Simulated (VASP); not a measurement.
# Gap, carriers and strain in CdCl2 (R-3m), part 10 of 11

Aim: the gap of CdCl2, the masses at its band edges and their response to strain. The start is a cell from a database of measured crystal structures.

VASP 6.6.1, plane waves and PAW; the level of theory is named at each step.

So far, least gap on mesh and path (eV): step 3 (bands on a dense mesh) 3.39; step 14 (k-mesh 8×8×8, points per path segment 16, strain along x -0.5 %) 3.40; step 16 (k-mesh 8×8×8, points per path segment 16, strain along x 0.5 %) 3.38; step 18 (k-mesh 8×8×8, points per path segment 16, strain along y -0.5 %) 3.40; step 20 (k-mesh 8×8×8, points per path segment 16, strain along y 0.5 %) 3.37.

The database entry behind the starting cell has ideal inner coordinates that were not refined, so it need not match the best structure at ambient conditions.

## (21) Strained cell, atoms relaxed

Level of this step: PBEsol; plane waves and PAW (Cd, Cl) (VASP).

The input, INCAR:

```
SYSTEM = CdCl2
PREC = Accurate
ENCUT = 400
EDIFF = 1E-06
NELM = 100
ISMEAR = 0
SIGMA = 0.02
LREAL = .FALSE.
ALGO = Normal
GGA = PS
NBANDS = 19
LORBIT = 11
LWAVE = .FALSE.
LCHARG = .FALSE.
KPAR = 4
IBRION = 2
NSW = 30
ISIF = 2
EDIFFG = -0.003
```

The input, POSCAR:

```
CdCl2
1.0
    1.9250000420      1.1113992930      5.7909000000
   -1.9250000420      1.1113992930      5.7909000000
    0.0000000000     -2.2227985850      5.7909000000
Cd Cl
1 2
Direct
    0.0000000000      0.0000000000      0.0000000000
    0.2525217022      0.2525217022      0.2525217022
    0.7474782978      0.7474782978      0.7474782978
```

The input, KPOINTS:

```
Automatic mesh
0
Gamma
8 8 8
0 0 0
```

Potentials, in the order of the species: Cd and Cl (PBE family, release 64).

Run with:

```console
mpirun -np 4 vasp_std
```

What it wrote:

```text
[... set-up lines as in an earlier step ...]
 entering main loop
       N       E                     dE             d eps       ncg     rms          rms(c)
DAV:   1     0.157033436175E+03    0.15703E+03   -0.11281E+04  2534   0.101E+03
DAV:   2     0.493088940402E-01   -0.15698E+03   -0.15188E+03  3116   0.265E+02
DAV:   3    -0.887633784634E+01   -0.89256E+01   -0.89021E+01  2850   0.657E+01
DAV:   4    -0.896947017958E+01   -0.93132E-01   -0.93097E-01  3273   0.711E+00
[...]
DAV:  11    -0.841398446898E+01    0.24757E-05   -0.10425E-04  2781   0.117E-01    0.220E-02
DAV:  12    -0.841399597408E+01   -0.11505E-04   -0.21408E-05  2642   0.397E-02    0.594E-03
DAV:  13    -0.841399623958E+01   -0.26550E-06   -0.24383E-06  3041   0.195E-02
   1 F= -.84139962E+01 E0= -.84139962E+01  d E =-.841400E+01
[...]
N       E                     dE             d eps       ncg     rms          rms(c)
DAV:   1    -0.841407642009E+01   -0.80446E-04   -0.12568E-02  2488   0.527E-01    0.619E-02
DAV:   2    -0.841411781665E+01   -0.41397E-04   -0.45921E-04  2753   0.129E-01    0.212E-02
DAV:   3    -0.841411656053E+01    0.12561E-05   -0.40199E-06  3100   0.146E-02    0.140E-02
DAV:   4    -0.841411601021E+01    0.55032E-06   -0.54498E-06  2313   0.128E-02
   2 F= -.84141160E+01 E0= -.84141160E+01  d E =-.119771E-03
 trial-energy change:   -0.000120  1 .order   -0.000118   -0.000142   -0.000095
 step:   3.0165(harm=  3.0165)  dis= 0.00558  next Energy=    -8.414210 (dE=-0.214E-03)
[...]
N       E                     dE             d eps       ncg     rms          rms(c)
DAV:   1    -0.841405990794E+01    0.56653E-04   -0.51274E-02  2482   0.106E+00    0.123E-01
DAV:   2    -0.841422885464E+01   -0.16895E-03   -0.18811E-03  2747   0.260E-01    0.415E-02
DAV:   3    -0.841422437943E+01    0.44752E-05   -0.16639E-05  3108   0.297E-02    0.277E-02
DAV:   4    -0.841422252799E+01    0.18514E-05   -0.20966E-05  2628   0.249E-02    0.765E-03
DAV:   5    -0.841422250559E+01    0.22402E-07   -0.31928E-06  2551   0.105E-02
   3 F= -.84142225E+01 E0= -.84142225E+01  d E =-.226266E-03
[...]
reached required accuracy - stopping structural energy minimisation
```

Run time: 28 s. Hardware: 4 MPI ranks of AMD EPYC 9R45, shared host; peak memory 1 GiB.

From OUTCAR (step 21):

```text
  Total       -0.1578122     -0.1578122      0.1580474     -0.0000000      0.0000000      0.0000000
  in kB       -3.4013628     -3.4013628      3.4064316     -0.0000000      0.0000000      0.0000000
  external PRESSURE =      -1.1320980 kB  Pullay stress =       0.0000000 kB

 POSITION                                       TOTAL-FORCE (eV/Angst)
 -----------------------------------------------------------------------------------
      0.00000      0.00000      0.00000         0.000000     -0.000000     -0.000000
      0.00000      0.00000      4.38140         0.000000     -0.000000     -0.001993
      0.00000      0.00000     12.99130         0.000000      0.000000      0.001993
 -----------------------------------------------------------------------------------
    total drift:                                0.000000      0.000000      0.000000

  FREE ENERGIE OF THE ION-ELECTRON SYSTEM (eV)
  ---------------------------------------------------
  free  energy   TOTEN  =        -8.4142225056 eV

  energy  without entropy=       -8.4142225056  energy(sigma->0) =       -8.41422251

[... 2 parts as in an earlier step ...]

[... 2 further parts left out ...]
[key lines of the parts left out:]
E-fermi :  -0.1853
```

## (22) Bands of the strained cell

Changes to INCAR since step 21:

```diff
@@ -10,3 +10,3 @@
 GGA = PS
-NBANDS = 19
+NBANDS = 26
 LORBIT = 11
@@ -15,5 +15,2 @@
 KPAR = 4
-IBRION = 2
-NSW = 30
 ISIF = 2
-EDIFFG = -0.003
```

The input, POSCAR:

```
CdCl2
1.0
    1.9250000420      1.1113992930      5.7909000000
   -1.9250000420      1.1113992930      5.7909000000
    0.0000000000     -2.2227985850      5.7909000000
Cd Cl
1 2
Direct
    0.0000000000      0.0000000000      0.0000000000
    0.2522004834      0.2522004834      0.2522004834
    0.7477995166      0.7477995166      0.7477995166
```

KPOINTS is that of step 21.

The input, KPOINTS_OPT:

```
Line mode
16
Line-mode
Reciprocal
  0.00000000   0.00000000   0.00000000 GAMMA
  0.50000000   0.00000000   0.00000000 L

  0.50000000   0.00000000   0.00000000 L
  0.50000000   0.19122262  -0.19122262 B1

  0.80877738   0.50000000   0.19122262 B
  0.50000000   0.50000000   0.50000000 Z

  0.50000000   0.50000000   0.50000000 Z
  0.00000000   0.00000000   0.00000000 GAMMA

  0.00000000   0.00000000   0.00000000 GAMMA
  0.34561131   0.00000000  -0.34561131 X

  0.65438869   0.34561131   0.00000000 Q
  0.50000000   0.50000000   0.00000000 F

  0.50000000   0.50000000   0.00000000 F
  0.65438869   0.65438869   0.19122262 P1

  0.65438869   0.65438869   0.19122262 P1
  0.50000000   0.50000000   0.50000000 Z

  0.50000000   0.00000000   0.00000000 L
  0.80877738   0.34561131   0.34561131 P
```

Run with:

```console
mpirun -np 4 vasp_std
```

What it wrote:

```text
[... set-up lines as in an earlier step ...]
 entering main loop
       N       E                     dE             d eps       ncg     rms          rms(c)
DAV:   1     0.154561787892E+03    0.15456E+03   -0.10832E+04  3500   0.735E+02
DAV:   2    -0.353344638623E+00   -0.15492E+03   -0.14732E+03  4094   0.212E+02
DAV:   3    -0.889903231648E+01   -0.85457E+01   -0.85085E+01  4168   0.521E+01
DAV:   4    -0.897182515493E+01   -0.72793E-01   -0.72772E-01  4194   0.484E+00
[...]
DAV:  11    -0.841421643096E+01   -0.11023E-04   -0.12144E-04  3822   0.980E-02    0.296E-02
DAV:  12    -0.841422148129E+01   -0.50503E-05   -0.16983E-05  3766   0.264E-02    0.961E-03
DAV:  13    -0.841422197711E+01   -0.49582E-06   -0.17575E-06  3832   0.113E-02
   1 F= -.84142220E+01 E0= -.84142220E+01  d E =-.157942E-25
 Start KPOINTS_OPT (optional k-point list driver)
k-point batch [1-65\144]
       N       E                     dE             ncg
DAV:   1     0.150901221220E+04   -0.26695E+05     3508
DAV:   2    -0.852168922584E+04   -0.10031E+05     4042
DAV:   3    -0.907915580813E+04   -0.55747E+03     4128
DAV:   4    -0.908392117066E+04   -0.47654E+01     4120
DAV:   5    -0.908398820176E+04   -0.67031E-01     4222
DAV:   6    -0.908398945411E+04   -0.12523E-02     4084
DAV:   7    -0.908398948076E+04   -0.26650E-04     4312
DAV:   8    -0.908398948128E+04   -0.51466E-06     3026
[...]
k-point batch [131-144\144]
       N       E                     dE             ncg
DAV:   1     0.346927394946E+05   -0.10097E+05      752
DAV:   2     0.325200883847E+05   -0.21727E+04      886
DAV:   3     0.323983953541E+05   -0.12169E+03      912
DAV:   4     0.323973573404E+05   -0.10380E+01      944
DAV:   5     0.323973420891E+05   -0.15251E-01      896
DAV:   6     0.323973418008E+05   -0.28825E-03      944
DAV:   7     0.323973417947E+05   -0.60828E-05      880
DAV:   8     0.323973417946E+05   -0.11575E-06      736
```

It took 46 s on 4 MPI ranks; peak memory 1.2 GiB.

From OUTCAR (step 22):

```text
  Total       -0.1468457     -0.1468457      0.1625291      0.0000000      0.0000000      0.0000000
  in kB       -3.1649990     -3.1649990      3.5030280      0.0000000      0.0000000      0.0000000
  external PRESSURE =      -0.9423233 kB  Pullay stress =       0.0000000 kB

 POSITION                                       TOTAL-FORCE (eV/Angst)
 -----------------------------------------------------------------------------------
      0.00000      0.00000      0.00000         0.000000     -0.000000     -0.000000
      0.00000      0.00000      4.38140         0.000000     -0.000000     -0.002409
      0.00000      0.00000     12.99130         0.000000      0.000000      0.002409
 -----------------------------------------------------------------------------------
    total drift:                               -0.000000      0.000000     -0.000000

  FREE ENERGIE OF THE ION-ELECTRON SYSTEM (eV)
  ---------------------------------------------------
  free  energy   TOTEN  =        -8.4142219771 eV

  energy  without entropy=       -8.4142219771  energy(sigma->0) =       -8.41422198

[... 2 parts as in an earlier step ...]

[... 1 further part left out ...]
[key lines of the parts left out:]
E-fermi :  -0.1608
```

The run ends at a pressure of -0.09 GPa, with forces up to 0.0024 eV/Å.

## (23) Strained cell, atoms relaxed

Changes to INCAR since step 22:

```diff
@@ -10,3 +10,3 @@
 GGA = PS
-NBANDS = 26
+NBANDS = 19
 LORBIT = 11
@@ -15,2 +15,5 @@
 KPAR = 4
+IBRION = 2
+NSW = 30
 ISIF = 2
+EDIFFG = -0.003
```

The input, POSCAR:

```
CdCl2
1.0
    1.9250000420      1.1113992930      5.8491000000
   -1.9250000420      1.1113992930      5.8491000000
    0.0000000000     -2.2227985850      5.8491000000
Cd Cl
1 2
Direct
    0.0000000000      0.0000000000      0.0000000000
    0.2525217022      0.2525217022      0.2525217022
    0.7474782978      0.7474782978      0.7474782978
```

KPOINTS is that of step 22.

Run with:

```console
mpirun -np 4 vasp_std
```

What it wrote:

```text
[... set-up lines as in an earlier step ...]
 entering main loop
       N       E                     dE             d eps       ncg     rms          rms(c)
DAV:   1     0.155998148504E+03    0.15600E+03   -0.11313E+04  2582   0.100E+03
DAV:   2     0.399542360075E+00   -0.15560E+03   -0.15097E+03  2985   0.266E+02
DAV:   3    -0.888675134463E+01   -0.92863E+01   -0.92586E+01  2925   0.667E+01
DAV:   4    -0.897740555420E+01   -0.90654E-01   -0.90621E-01  3150   0.693E+00
[...]
DAV:  11    -0.841665537543E+01    0.30205E-06   -0.95659E-05  2795   0.109E-01    0.217E-02
DAV:  12    -0.841666744978E+01   -0.12074E-04   -0.21318E-05  2633   0.401E-02    0.542E-03
DAV:  13    -0.841666773304E+01   -0.28326E-06   -0.24089E-06  3067   0.192E-02
   1 F= -.84166677E+01 E0= -.84166677E+01  d E =-.841667E+01
[...]
N       E                     dE             d eps       ncg     rms          rms(c)
DAV:   1    -0.841675106941E+01   -0.83620E-04   -0.13089E-02  2482   0.536E-01    0.622E-02
DAV:   2    -0.841679491199E+01   -0.43843E-04   -0.47932E-04  2739   0.132E-01    0.205E-02
DAV:   3    -0.841679380412E+01    0.11079E-05   -0.43251E-06  3124   0.151E-02    0.137E-02
DAV:   4    -0.841679348084E+01    0.32328E-06   -0.57054E-06  2292   0.130E-02
   2 F= -.84167935E+01 E0= -.84167935E+01  d E =-.125748E-03
 trial-energy change:   -0.000126  1 .order   -0.000123   -0.000147   -0.000099
 step:   3.0665(harm=  3.0665)  dis= 0.00578  next Energy=    -8.416894 (dE=-0.226E-03)
[...]
N       E                     dE             d eps       ncg     rms          rms(c)
DAV:   1    -0.841672998146E+01    0.63823E-04   -0.56084E-02  2482   0.111E+00    0.131E-01
DAV:   2    -0.841691633121E+01   -0.18635E-03   -0.20537E-03  2742   0.272E-01    0.434E-02
DAV:   3    -0.841691159749E+01    0.47337E-05   -0.18282E-05  3113   0.311E-02    0.291E-02
DAV:   4    -0.841691011067E+01    0.14868E-05   -0.25018E-05  2615   0.270E-02    0.793E-03
DAV:   5    -0.841691003043E+01    0.80242E-07   -0.37847E-06  2575   0.114E-02
   3 F= -.84169100E+01 E0= -.84169100E+01  d E =-.242297E-03
[...]
reached required accuracy - stopping structural energy minimisation
```

The job ended after 34 s (4 MPI ranks; peak memory 1.1 GiB; 2.2 min of CPU time).

OUTCAR, selected parts (step 23):

```text
  Total       -0.1993631     -0.1993631      0.0718498      0.0000000      0.0000000      0.0000000
  in kB       -4.2541634     -4.2541634      1.5331865      0.0000000      0.0000000      0.0000000
  external PRESSURE =      -2.3250468 kB  Pullay stress =       0.0000000 kB

 POSITION                                       TOTAL-FORCE (eV/Angst)
 -----------------------------------------------------------------------------------
      0.00000      0.00000      0.00000        -0.000000      0.000000      0.000000
      0.00000      0.00000      4.43686         0.000000      0.000000      0.002015
      0.00000      0.00000     13.11044         0.000000     -0.000000     -0.002015
 -----------------------------------------------------------------------------------
    total drift:                               -0.000000      0.000000     -0.000000

  FREE ENERGIE OF THE ION-ELECTRON SYSTEM (eV)
  ---------------------------------------------------
  free  energy   TOTEN  =        -8.4169100304 eV

  energy  without entropy=       -8.4169100304  energy(sigma->0) =       -8.41691003

[... 2 parts as in an earlier step ...]

[... 2 further parts left out ...]
[key lines of the parts left out:]
E-fermi :  -0.2534
```

## (24) Bands of the strained cell

Changes to INCAR since step 23:

```diff
@@ -10,3 +10,3 @@
 GGA = PS
-NBANDS = 19
+NBANDS = 26
 LORBIT = 11
@@ -15,5 +15,2 @@
 KPAR = 4
-IBRION = 2
-NSW = 30
 ISIF = 2
-EDIFFG = -0.003
```

The input, POSCAR:

```
CdCl2
1.0
    1.9250000420      1.1113992930      5.8491000000
   -1.9250000420      1.1113992930      5.8491000000
    0.0000000000     -2.2227985850      5.8491000000
Cd Cl
1 2
Direct
    0.0000000000      0.0000000000      0.0000000000
    0.2528512865      0.2528512865      0.2528512865
    0.7471487135      0.7471487135      0.7471487135
```

KPOINTS is that of step 23.

The input, KPOINTS_OPT:

```
Line mode
16
Line-mode
Reciprocal
  0.00000000   0.00000000   0.00000000 GAMMA
  0.50000000   0.00000000   0.00000000 L

  0.50000000   0.00000000   0.00000000 L
  0.50000000   0.19073638  -0.19073638 B1

  0.80926362   0.50000000   0.19073638 B
  0.50000000   0.50000000   0.50000000 Z

  0.50000000   0.50000000   0.50000000 Z
  0.00000000   0.00000000   0.00000000 GAMMA

  0.00000000   0.00000000   0.00000000 GAMMA
  0.34536819   0.00000000  -0.34536819 X

  0.65463181   0.34536819   0.00000000 Q
  0.50000000   0.50000000   0.00000000 F

  0.50000000   0.50000000   0.00000000 F
  0.65463181   0.65463181   0.19073638 P1

  0.65463181   0.65463181   0.19073638 P1
  0.50000000   0.50000000   0.50000000 Z

  0.50000000   0.00000000   0.00000000 L
  0.80926362   0.34536819   0.34536819 P
```

Run with:

```console
mpirun -np 4 vasp_std
```

What it wrote:

```text
[... set-up lines as in an earlier step ...]
 entering main loop
       N       E                     dE             d eps       ncg     rms          rms(c)
DAV:   1     0.154020997162E+03    0.15402E+03   -0.10863E+04  3492   0.734E+02
DAV:   2    -0.318946236674E+00   -0.15434E+03   -0.14735E+03  4096   0.212E+02
DAV:   3    -0.890362768864E+01   -0.85847E+01   -0.85468E+01  4150   0.518E+01
DAV:   4    -0.897572606571E+01   -0.72098E-01   -0.72078E-01  4204   0.487E+00
[...]
DAV:  11    -0.841690337707E+01   -0.12062E-04   -0.11967E-04  3822   0.969E-02    0.295E-02
DAV:  12    -0.841690891203E+01   -0.55350E-05   -0.17023E-05  3718   0.263E-02    0.928E-03
DAV:  13    -0.841690945833E+01   -0.54630E-06   -0.18075E-06  3926   0.114E-02
   1 F= -.84169095E+01 E0= -.84169095E+01  d E =-.262374E-30
 Start KPOINTS_OPT (optional k-point list driver)
k-point batch [1-65\144]
       N       E                     dE             ncg
DAV:   1     0.139340509648E+04   -0.27367E+05     3532
DAV:   2    -0.863893982625E+04   -0.10032E+05     4076
DAV:   3    -0.920095766720E+04   -0.56202E+03     4116
DAV:   4    -0.920587174367E+04   -0.49141E+01     4128
DAV:   5    -0.920594160090E+04   -0.69857E-01     4214
DAV:   6    -0.920594292663E+04   -0.13257E-02     4234
DAV:   7    -0.920594295522E+04   -0.28593E-04     4108
DAV:   8    -0.920594295579E+04   -0.56244E-06     3242
[...]
k-point batch [131-144\144]
       N       E                     dE             ncg
DAV:   1     0.351818129574E+05   -0.99673E+04      752
DAV:   2     0.330728674833E+05   -0.21089E+04      894
DAV:   3     0.329570897794E+05   -0.11578E+03      938
DAV:   4     0.329560864404E+05   -0.10033E+01      870
DAV:   5     0.329560712182E+05   -0.15222E-01      940
DAV:   6     0.329560709250E+05   -0.29317E-03      892
DAV:   7     0.329560709188E+05   -0.62532E-05      902
DAV:   8     0.329560709186E+05   -0.12056E-06      692
```

Run time: 55 s. Hardware: 4 MPI ranks; peak memory 1.2 GiB.

From OUTCAR (step 24):

```text
  Total       -0.1949083     -0.1949083      0.0816996      0.0000000      0.0000000      0.0000000
  in kB       -4.1591035     -4.1591035      1.7433683      0.0000000      0.0000000      0.0000000
  external PRESSURE =      -2.1916129 kB  Pullay stress =       0.0000000 kB

 POSITION                                       TOTAL-FORCE (eV/Angst)
 -----------------------------------------------------------------------------------
      0.00000      0.00000      0.00000        -0.000000      0.000000     -0.000000
      0.00000      0.00000      4.43686         0.000000      0.000000      0.002435
      0.00000      0.00000     13.11044         0.000000     -0.000000     -0.002435
 -----------------------------------------------------------------------------------
    total drift:                                0.000000      0.000000     -0.000000

  FREE ENERGIE OF THE ION-ELECTRON SYSTEM (eV)
  ---------------------------------------------------
  free  energy   TOTEN  =        -8.4169094583 eV

  energy  without entropy=       -8.4169094583  energy(sigma->0) =       -8.41690946

[... 2 parts as in an earlier step ...]

[... 1 further part left out ...]
[key lines of the parts left out:]
E-fermi :  -0.2418
```

Electronic bands along the path, in eV, zero at the valence-band top; v1 is the highest filled band, c1 the lowest empty one:

```
          point     v4     v3     v2     v1    c1    c2    c3    c4
              Γ  -0.69  -0.21  -0.20  -0.20  3.40  5.98  8.92  8.92
0.47 of the way  -1.19  -1.07  -0.27  -0.26  4.69  7.11  8.06  9.64
              L  -1.56  -1.55  -0.62  -0.31  4.95  7.29  9.34  9.77
0.47 of the way  -1.94  -1.77  -0.46  -0.45  5.24  8.07  9.15  9.25
             B1  -2.13  -1.72  -0.44  -0.33  5.24  8.08  8.47  9.47
      jump to B  -2.13  -1.72  -0.44  -0.33  5.24  8.08  8.47  9.47
0.53 of the way  -1.29  -0.84  -0.66  -0.21  4.97  7.55  8.32  9.09
              Z  -0.80  -0.80  -0.10  -0.10  4.49  6.03  9.20  9.20
0.47 of the way  -0.75  -0.75  -0.14  -0.14  4.00  6.03  9.07  9.07
              Γ  -0.69  -0.21  -0.20  -0.20  3.40  5.98  8.92  8.92
0.53 of the way  -1.93  -1.09  -0.70  -0.02  5.09  7.53  8.19  9.59
              X  -2.28  -1.74  -0.43  -0.35  5.27  8.23  8.41  9.75
      jump to Q  -2.28  -1.74  -0.43  -0.35  5.27  8.23  8.41  9.75
0.47 of the way  -1.99  -1.26  -0.36  -0.13  4.84  7.23  8.62  9.42
              F  -1.72  -1.19  -0.08   0.00  4.44  6.52  8.87  9.48
0.47 of the way  -1.71  -1.20  -0.09  -0.05  4.46  6.59  8.90  9.51
             P1  -1.67  -1.23  -0.21  -0.13  4.56  6.79  9.00  9.61
0.47 of the way  -1.24  -0.86  -0.70  -0.11  4.89  7.20  8.69  9.64
              Z  -0.80  -0.80  -0.10  -0.10  4.49  6.03  9.20  9.20
      jump to L  -1.56  -1.55  -0.62  -0.31  4.95  7.29  9.34  9.77
0.53 of the way  -1.60  -1.43  -0.47  -0.24  4.80  7.14  9.24  9.55
              P  -1.67  -1.23  -0.21  -0.13  4.56  6.79  9.00  9.61
```

Of the projections kept (Cd, Cl), the largest for each band there; the rest of the weight can lie on other orbitals:

```
point       v4       v3       v2       v1       c1       c2       c3       c4
    Γ  Cl 0.97  Cl 0.99  Cl 0.86  Cl 0.86  Cd 0.51  Cd 0.72  Cd 0.94  Cd 0.94
    L  Cl 0.95  Cl 0.93  Cl 0.87  Cl 0.87  Cd 0.61  Cd 0.56  Cd 0.51  Cl 0.53
   B1  Cl 0.85  Cl 0.90  Cl 0.90  Cl 0.89  Cd 0.57  Cd 0.59  Cl 0.60  Cd 0.51
    B  Cl 0.85  Cl 0.90  Cl 0.90  Cl 0.89  Cd 0.57  Cd 0.59  Cl 0.60  Cd 0.51
    Z  Cl 0.97  Cl 0.97  Cl 0.86  Cl 0.86  Cl 0.55  Cd 0.58  Cd 0.92  Cd 0.92
    Γ  Cl 0.97  Cl 0.99  Cl 0.86  Cl 0.86  Cd 0.51  Cd 0.72  Cd 0.94  Cd 0.94
```

Between step 8 and this run (strain along z 0.5 %) the value for the least gap on mesh and path moves from 3.39 eV to 3.40 eV.

## (25) Deformation of the gap

This step: gap under strain, PBEsol; plane waves and PAW (VASP 6.6.1).

The slopes are differences of the gaps above.

No new run; the numbers come from the runs before.

Linear strain along the axis, or along all three, without spin-orbit coupling; gaps are the least on mesh and path; a direction without two finished runs is left out; the two slopes differ by curvature, or where strain splits an edge or moves it to another point. Gap under strain:

```
     strain  gap at -0.5 % (eV)  gap unstrained (eV)  gap at +0.5 % (eV)  slope under compression (eV per unit strain)  slope under tension (eV per unit strain)
hydrostatic               3.401                3.389               3.378                                         -2.42                                     -2.26
    along x                 3.4                3.389               3.375                                          -2.1                                     -2.78
    along y               3.401                3.389               3.374                                          -2.3                                        -3
    along z               3.377                3.389               3.402                                          2.42                                      2.48
```

(Continued in part 11 of 11.)

[Lines on the potential files, build, host, timing and source positions are cut from VASP's logs without a mark.]

[Logs are printed without paths, hosts, clocks, repeated set-up lines and the standing remarks that a program may print on its own settings, such as how far it seeks lower states.]

[Hosts, paths, dates, database ids (printed as entryN), source tags and the programs' standing remarks are cut or masked in the printed files.]

[In band tables of VASP the shares of atoms and orbitals are scaled to a sum of 1 inside the atoms' spheres.]

[Gaps and slopes under strain along one axis are those of the sampled path and mesh points; where strain splits equal valleys, another of them can be the edge.]
